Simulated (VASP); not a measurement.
# GaS: input slips in a phonon run and what they do, part 3 of 3

Some phonon runs on GaS get a fault in the input on purpose. Which of them show, and how? The starting structure is a measured crystal structure from the Crystallography Open Database.

VASP 6.6.1.

Results so far: reference B1g (2) 340.1 cm⁻¹; a cutoff far too low B1g (2) 346.0 cm⁻¹.

### Step 4. Modes with a loose electronic threshold

Level of this step: LDA; plane waves and PAW (Ga_d, S) (VASP).

A slip made on purpose: a loose electronic threshold. Against step 2 the input has EDIFF = 1E-04 (also changed: NELM).

File INCAR:

```
SYSTEM = GaS
PREC = Accurate
ENCUT = 450
EDIFF = 1E-04
NELM = 60
ISMEAR = 0
SIGMA = 0.03
LREAL = .FALSE.
ALGO = Normal
GGA = CA
NBANDS = 47
LORBIT = 11
LWAVE = .FALSE.
LCHARG = .FALSE.
KPAR = 8
IBRION = 6
NFREE = 2
POTIM = 0.015
NSW = 1
ISIF = 2
```

File POSCAR:

```
GaS
1.0
    3.5345358890      0.0000000000      0.0000000000
   -1.7672679445      3.0609978704      0.0000000000
    0.0000000000      0.0000000000     15.2041994522
Ga S
4 4
Direct
    0.6666666667      0.3333333333      0.8292834531
    0.3333333333      0.6666666667      0.3292834531
    0.6666666667      0.3333333333      0.6707165469
    0.3333333333      0.6666666667      0.1707165469
    0.6666666667      0.3333333333      0.4003660823
    0.3333333333      0.6666666667      0.9003660823
    0.6666666667      0.3333333333      0.0996339177
    0.3333333333      0.6666666667      0.5996339177
```

File KPOINTS:

```
Automatic mesh
0
Gamma
9 9 2
0 0 0
```

Potentials, in the order of the species: Ga_d and S (LDA family, release 64).

Launch:

```
$ mpirun -np 8 vasp_std
```

The log of the run:

```text
[... set-up lines as in an earlier step ...]
 entering main loop
       N       E                     dE             d eps       ncg     rms          rms(c)
[... 9 cycles as in an earlier step ...]
DAV:  10    -0.383670660528E+02    0.73080E-03   -0.35428E-03  3237   0.386E-01    0.277E-01
DAV:  11    -0.383670307189E+02    0.35334E-04   -0.17003E-03  2742   0.204E-01    0.127E-01
DAV:  12    -0.383670067864E+02    0.23933E-04   -0.13065E-04  1676   0.125E-01
   1 F= -.38367007E+02 E0= -.38367007E+02  d E =-.474447E-13
[... from here on, the cycles between the ionic steps are left out ...]
   2 F= -.38366190E+02 E0= -.38366190E+02  d E =-.549841E-13
   3 F= -.38366194E+02 E0= -.38366194E+02  d E =-.470513E-13
   4 F= -.38365309E+02 E0= -.38365309E+02  d E =-.101215E-11
   5 F= -.38365256E+02 E0= -.38365256E+02  d E =-.506191E-14
   6 F= -.38366232E+02 E0= -.38366232E+02  d E =-.411492E-13
   7 F= -.38366177E+02 E0= -.38366177E+02  d E =-.561067E-13
   8 F= -.38366026E+02 E0= -.38366026E+02  d E =-.216328E-13
   9 F= -.38366008E+02 E0= -.38366008E+02  d E =-.368339E-12
 Finite differences progress:
  Degree of freedom:   4/  4
  Displacement:        2/  2
  Total:               8/  8
```

Elapsed: 1.7 min, on 8 MPI ranks of Intel Xeon Platinum 8259CL at 2.50GHz (Skylake/Cascade Lake), shared host; peak memory 5.8 GiB; 14 min of CPU time.

From OUTCAR (step 4):

```text
  Total        0.1950900      0.1950900      0.1865011      0.0000000     -0.0000000      0.0000000
  in kB        1.9001440      1.9001440      1.8164895      0.0000000     -0.0000000      0.0000000
  external PRESSURE =       1.8722592 kB  Pullay stress =       0.0000000 kB

 POSITION                                       TOTAL-FORCE (eV/Angst)
 -----------------------------------------------------------------------------------
      1.76727      1.02033     12.60859        -0.000000      0.000000      0.004545
     -0.00000      2.04067      5.00649         0.000000      0.000000     -0.125645
      1.76727      1.02033     10.19771        -0.000000      0.000000      0.004566
     -0.00000      2.04067      2.59561        -0.000000      0.000000      0.003458
      1.76727      1.02033      6.07225         0.000000     -0.000000      0.121782
     -0.00000      2.04067     13.68935        -0.000000      0.000000     -0.003377
      1.76727      1.02033      1.51485        -0.000000      0.000000     -0.001660
     -0.00000      2.04067      9.11695        -0.000000      0.000000     -0.003670
 -----------------------------------------------------------------------------------
    total drift:                                0.000111     -0.000025     -0.006869

  FREE ENERGIE OF THE ION-ELECTRON SYSTEM (eV)
  ---------------------------------------------------
  free  energy   TOTEN  =       -38.3660075711 eV

  energy  without entropy=      -38.3660075711  energy(sigma->0) =      -38.36600757

[... 2 parts as in an earlier step ...]

[... 1 further part left out ...]
[key lines of the parts left out:]
E-fermi :   4.4061
```

With a loose electronic threshold the compared modes are at the top B1g (2) 338.0, A2u 323.9 cm⁻¹, at the bottom B1g (1) 86.7, E2g 75.9 cm⁻¹, with 4 more of the listed ones between; the largest shift among the levels compared is +51.6 cm⁻¹, in E2g, from the reference.

### Step 5. Modes with a structure that was not relaxed

A slip made on purpose: a structure that was not relaxed. Against step 2 the input has another starting structure (also changed: NELM).

INCAR, as its differences from that of step 4:

```diff
@@ -3,3 +3,3 @@
 ENCUT = 450
-EDIFF = 1E-04
+EDIFF = 1E-08
 NELM = 60
```

File POSCAR:

```
GaS
1.0
    3.5850000000      0.0000000000      0.0000000000
   -1.7925000000      3.1047010726      0.0000000000
    0.0000000000      0.0000000000     15.5000000000
Ga S
4 4
Direct
    0.6666666667      0.3333333333      0.8300000000
    0.3333333333      0.6666666667      0.3300000000
    0.6666666667      0.3333333333      0.6700000000
    0.3333333333      0.6666666667      0.1700000000
    0.6666666667      0.3333333333      0.4000000000
    0.3333333333      0.6666666667      0.9000000000
    0.6666666667      0.3333333333      0.1000000000
    0.3333333333      0.6666666667      0.6000000000
```

KPOINTS is that of step 4.

Launch:

```
$ mpirun -np 8 vasp_std
```

The log of the run:

```text
[... set-up lines as in an earlier step ...]
 entering main loop
       N       E                     dE             d eps       ncg     rms          rms(c)
DAV:   1     0.727451354718E+03    0.72745E+03   -0.32160E+04  2451   0.219E+03
DAV:   2     0.870560363771E+02   -0.64040E+03   -0.61660E+03  2430   0.613E+02
DAV:   3    -0.303292827610E+02   -0.11739E+03   -0.11328E+03  2687   0.179E+02
DAV:   4    -0.391173626874E+02   -0.87881E+01   -0.87285E+01  2922   0.509E+01
[...]
DAV:  15    -0.382921245114E+02    0.13039E-06   -0.97155E-07  3153   0.836E-03    0.238E-03
DAV:  16    -0.382921245190E+02   -0.75888E-08   -0.17270E-07  2841   0.277E-03    0.107E-03
DAV:  17    -0.382921245142E+02    0.48130E-08   -0.28383E-08  2073   0.138E-03
   1 F= -.38292125E+02 E0= -.38292125E+02  d E =-.366399E-18
[... from here on, the cycles between the ionic steps are left out ...]
   2 F= -.38291384E+02 E0= -.38291384E+02  d E =-.350509E-18
   3 F= -.38291384E+02 E0= -.38291384E+02  d E =-.404289E-18
   4 F= -.38288081E+02 E0= -.38288081E+02  d E =-.212378E-16
   5 F= -.38293111E+02 E0= -.38293111E+02  d E =-.488698E-19
   6 F= -.38291394E+02 E0= -.38291394E+02  d E =-.407967E-18
   7 F= -.38291394E+02 E0= -.38291394E+02  d E =-.370330E-18
   8 F= -.38287500E+02 E0= -.38287500E+02  d E =-.641279E-19
   9 F= -.38294816E+02 E0= -.38294816E+02  d E =-.916764E-17
 Finite differences progress:
  Degree of freedom:   4/  4
  Displacement:        2/  2
  Total:               8/  8
```

Wall time 5.4 min (8 MPI ranks); peak memory 6.2 GiB.

From OUTCAR (step 5):

```text
  Total       -2.9390460     -2.9390460     -3.5012395     -0.0000000      0.0000000      0.0000000
  in kB      -27.2945738    -27.2945738    -32.5155987     -0.0000000      0.0000000      0.0000000
  external PRESSURE =     -29.0349154 kB  Pullay stress =       0.0000000 kB

 POSITION                                       TOTAL-FORCE (eV/Angst)
 -----------------------------------------------------------------------------------
      1.79250      1.03490     12.86500         0.000000      0.000000     -0.165975
     -0.00000      2.06980      5.11500         0.000000     -0.000000     -0.291527
      1.79250      1.03490     10.38500         0.000000      0.000000      0.170590
     -0.00000      2.06980      2.63500        -0.000000      0.000000      0.168574
      1.79250      1.03490      6.18500        -0.000000      0.000000     -0.115170
     -0.00000      2.06980     13.95000        -0.000000      0.000000     -0.246764
      1.79250      1.03490      1.55000        -0.000000      0.000000      0.241002
     -0.00000      2.06980      9.30000        -0.000000     -0.000000      0.239271
 -----------------------------------------------------------------------------------
    total drift:                               -0.000000     -0.000000      0.000010

  FREE ENERGIE OF THE ION-ELECTRON SYSTEM (eV)
  ---------------------------------------------------
  free  energy   TOTEN  =       -38.2948155592 eV

  energy  without entropy=      -38.2948155592  energy(sigma->0) =      -38.29481556

[... 1 part as in an earlier step ...]

[... 2 further parts left out ...]
[key lines of the parts left out:]
E-fermi :   3.9528
```

With a structure that was not relaxed the compared modes are at the top B1g (2) 328.3, A2u 312.6 cm⁻¹, at the bottom B1g (1) 37.8, E2g 20.8 cm⁻¹, with 4 more of the listed ones between; the largest shift among the levels compared is -22.0 cm⁻¹, in A1g, from the reference.

### Step 6. Modes with low precision and real-space projectors

A slip made on purpose: low precision and real-space projectors. Against step 2 the input has PREC = Low and LREAL = Auto (also changed: NELM).

INCAR, as its differences from that of step 5:

```diff
@@ -1,3 +1,3 @@
 SYSTEM = GaS
-PREC = Accurate
+PREC = Low
 ENCUT = 450
@@ -7,3 +7,3 @@
 SIGMA = 0.03
-LREAL = .FALSE.
+LREAL = Auto
 ALGO = Normal
```

File POSCAR:

```
GaS
1.0
    3.5345358890      0.0000000000      0.0000000000
   -1.7672679445      3.0609978704      0.0000000000
    0.0000000000      0.0000000000     15.2041994522
Ga S
4 4
Direct
    0.6666666667      0.3333333333      0.8292834531
    0.3333333333      0.6666666667      0.3292834531
    0.6666666667      0.3333333333      0.6707165469
    0.3333333333      0.6666666667      0.1707165469
    0.6666666667      0.3333333333      0.4003660823
    0.3333333333      0.6666666667      0.9003660823
    0.6666666667      0.3333333333      0.0996339177
    0.3333333333      0.6666666667      0.5996339177
```

KPOINTS is that of step 5.

Launch:

```
$ mpirun -np 8 vasp_std
```

The log of the run:

```text
[banner, memory and clock lines left out]
running    8 mpi-ranks, on    1 nodes
[...]
[... a notice as in an earlier step ...]

|                                                                             |
|               ----> ADVICE to this user running VASP <----                  |
|                                                                             |
|     You have a (more or less) 'small supercell' and for smaller cells       |
|     it is recommended to use the reciprocal-space projection scheme!        |
|     The real-space optimization is not efficient for small cells and it     |
|     is also less accurate ...                                               |
|     Therefore, set LREAL=.FALSE. in the INCAR file.                         |
|                                                                             |

 LDA part: xc-table for (Slater(with rela. corr.)+CA(PZ))
 , standard interpolation
 POSCAR, INCAR and KPOINTS ok, starting setup
[...]
entering main loop
[...]
DAV:   1     0.729151229678E+03    0.72915E+03   -0.32243E+04  2499   0.222E+03
DAV:   2     0.923416013608E+02   -0.63681E+03   -0.61016E+03  2383   0.622E+02
DAV:   3    -0.300015896387E+02   -0.12234E+03   -0.11802E+03  2681   0.182E+02
DAV:   4    -0.390312487457E+02   -0.90297E+01   -0.89607E+01  2858   0.520E+01
[...]
DAV:  15    -0.382379114982E+02    0.13670E-06   -0.13573E-06  3127   0.511E-03    0.224E-03
DAV:  16    -0.382379114903E+02    0.78962E-08   -0.15323E-07  2710   0.386E-03    0.705E-04
DAV:  17    -0.382379114884E+02    0.19754E-08   -0.32743E-08  2100   0.200E-03
   1 F= -.38237911E+02 E0= -.38237911E+02  d E =-.413719E-13
[... from here on, the cycles between the ionic steps are left out ...]
   2 F= -.38236736E+02 E0= -.38236736E+02  d E =-.450501E-13
   3 F= -.38236736E+02 E0= -.38236736E+02  d E =-.397864E-13
   4 F= -.38236722E+02 E0= -.38236722E+02  d E =-.136135E-11
   5 F= -.38235057E+02 E0= -.38235057E+02  d E =-.531490E-14
   6 F= -.38240207E+02 E0= -.38240207E+02  d E =-.410224E-13
   7 F= -.38240207E+02 E0= -.38240207E+02  d E =-.444641E-13
   8 F= -.38247658E+02 E0= -.38247658E+02  d E =-.156155E-13
   9 F= -.38238777E+02 E0= -.38238777E+02  d E =-.373640E-12
 Finite differences progress:
  Degree of freedom:   4/  4
  Displacement:        2/  2
  Total:               8/  8
```

Wall time 2.6 min (8 MPI ranks); peak memory 4.9 GiB.

From OUTCAR (step 6):

```text
  Total        1.6588169      1.6588169      1.6816926     -0.0000000      0.0000000      0.0000000
  in kB       16.1566027     16.1566027     16.3794085     -0.0000000      0.0000000      0.0000000
  external PRESSURE =      16.2308713 kB  Pullay stress =       0.0000000 kB

 POSITION                                       TOTAL-FORCE (eV/Angst)
 -----------------------------------------------------------------------------------
      1.76727      1.02033     12.60859        -0.000000     -0.000000      0.261129
     -0.00000      2.04067      5.00649        -0.000000      0.000000      0.127518
      1.76727      1.02033     10.19771         0.000000     -0.000000     -0.019431
     -0.00000      2.04067      2.59561        -0.000000     -0.000000     -0.021828
      1.76727      1.02033      6.07225        -0.000000     -0.000000     -0.345501
     -0.00000      2.04067     13.68935         0.000000     -0.000000      0.461386
      1.76727      1.02033      1.51485        -0.000000     -0.000000     -0.230376
     -0.00000      2.04067      9.11695        -0.000000     -0.000000     -0.232897
 -----------------------------------------------------------------------------------
    total drift:                               -0.000012      0.000001     -0.949003

  FREE ENERGIE OF THE ION-ELECTRON SYSTEM (eV)
  ---------------------------------------------------
  free  energy   TOTEN  =       -38.2387770912 eV

  energy  without entropy=      -38.2387770912  energy(sigma->0) =      -38.23877709

[... 2 parts as in an earlier step ...]

[... 1 further part left out ...]
[key lines of the parts left out:]
E-fermi :   4.4075
```

Three frequencies should lie near zero, those of the translations, and here fewer than three do (the smallest in size are -23.0, -23.0 and 87.9 cm⁻¹), so no mode of this run is used. As printed, the frequencies run from -562.3 to 346.3 cm⁻¹, imaginary ones as negative numbers.

### Step 7. Comparison

```tsv
run	ended	B1g (2)	A2u	A1g	B2u	E1g	E2u	B1g (1)	E2g	imaginary modes, each partner counted	core minutes
reference	converged	340.1	323.4	188.5	181.5	72.6	69.8	42.6	24.3	0	51.3
a cutoff far too low	converged	346.0	325.7	-54.7	-112.4	59.8	-3.7	85.1	44.2	4	6.8
a loose electronic threshold	converged	338.0	323.9	194.3	186.5	104.3	103.5	86.7	75.9	0	13.7
a structure that was not relaxed	converged	328.3	312.6	166.5	161.6	74.8	72.7	37.8	20.8	0	43.2
low precision and real-space projectors	finished, not usable	-	-	-	-	-	-	-	-	-	20.5
```

Modes are in cm⁻¹, degenerate ones as one, matched between runs by symmetry and order. A number in brackets counts the listed modes of one symmetry from the lowest. The symmetry labels come from an automatic analysis and can be wrong where levels nearly coincide. Levels within 1 cm⁻¹ of another in the first run are left out, since their labels are uncertain. Core minutes are wall time times ranks of the run shown, on a shared host.

### Step 8. Outcome

```yaml
b1g_2_reference: 340.1 cm⁻¹
e2g_reference: 24.3 cm⁻¹
b1g_2_a_cutoff_far_too_low: 346.0 cm⁻¹
e2g_a_cutoff_far_too_low: 44.2 cm⁻¹
b1g_2_a_loose_electronic_threshold: 338.0 cm⁻¹
e2g_a_loose_electronic_threshold: 75.9 cm⁻¹
b1g_2_a_structure_that_was_not_relaxed: 328.3 cm⁻¹
e2g_a_structure_that_was_not_relaxed: 20.8 cm⁻¹
run_with_low_precision_and_real_space_projectors: finished, not usable
```

What this shows: Finished, but so rough that the translations don't all come out near zero: low precision and real-space projectors. Finished, but with signs in the output that stand out against the reference: a cutoff far too low, with B2u turned imaginary, like 2 more of the compared levels (signs: a pressure of -162.0 GPa on the undisplaced cell, forces of up to 0.16 eV/Å on the undisplaced atoms and imaginary modes); a loose electronic threshold, with modes among those compared off by up to +52 cm⁻¹, in E2g (signs: a pressure of -0.1 GPa on the undisplaced cell and a translation at -13 cm⁻¹ instead of zero); a structure that was not relaxed, with modes among those compared off by up to -22 cm⁻¹, in A1g (signs: a pressure of -3.0 GPa on the undisplaced cell and forces of up to 0.24 eV/Å on the undisplaced atoms). The frequencies are harmonic, and the splitting of polar modes by their long-range field is left out. Further runs on this material are not shown.

[Lines on the potential files, build, host, timing and source positions are cut from VASP's logs without a mark.]

[Logs are printed without paths, hosts, clocks, repeated set-up lines and the standing remarks that a program may print on its own settings, such as how far it seeks lower states.]

[Hosts, paths, dates, database ids (printed as entryN), source tags and the programs' standing remarks are cut or masked in the printed files.]
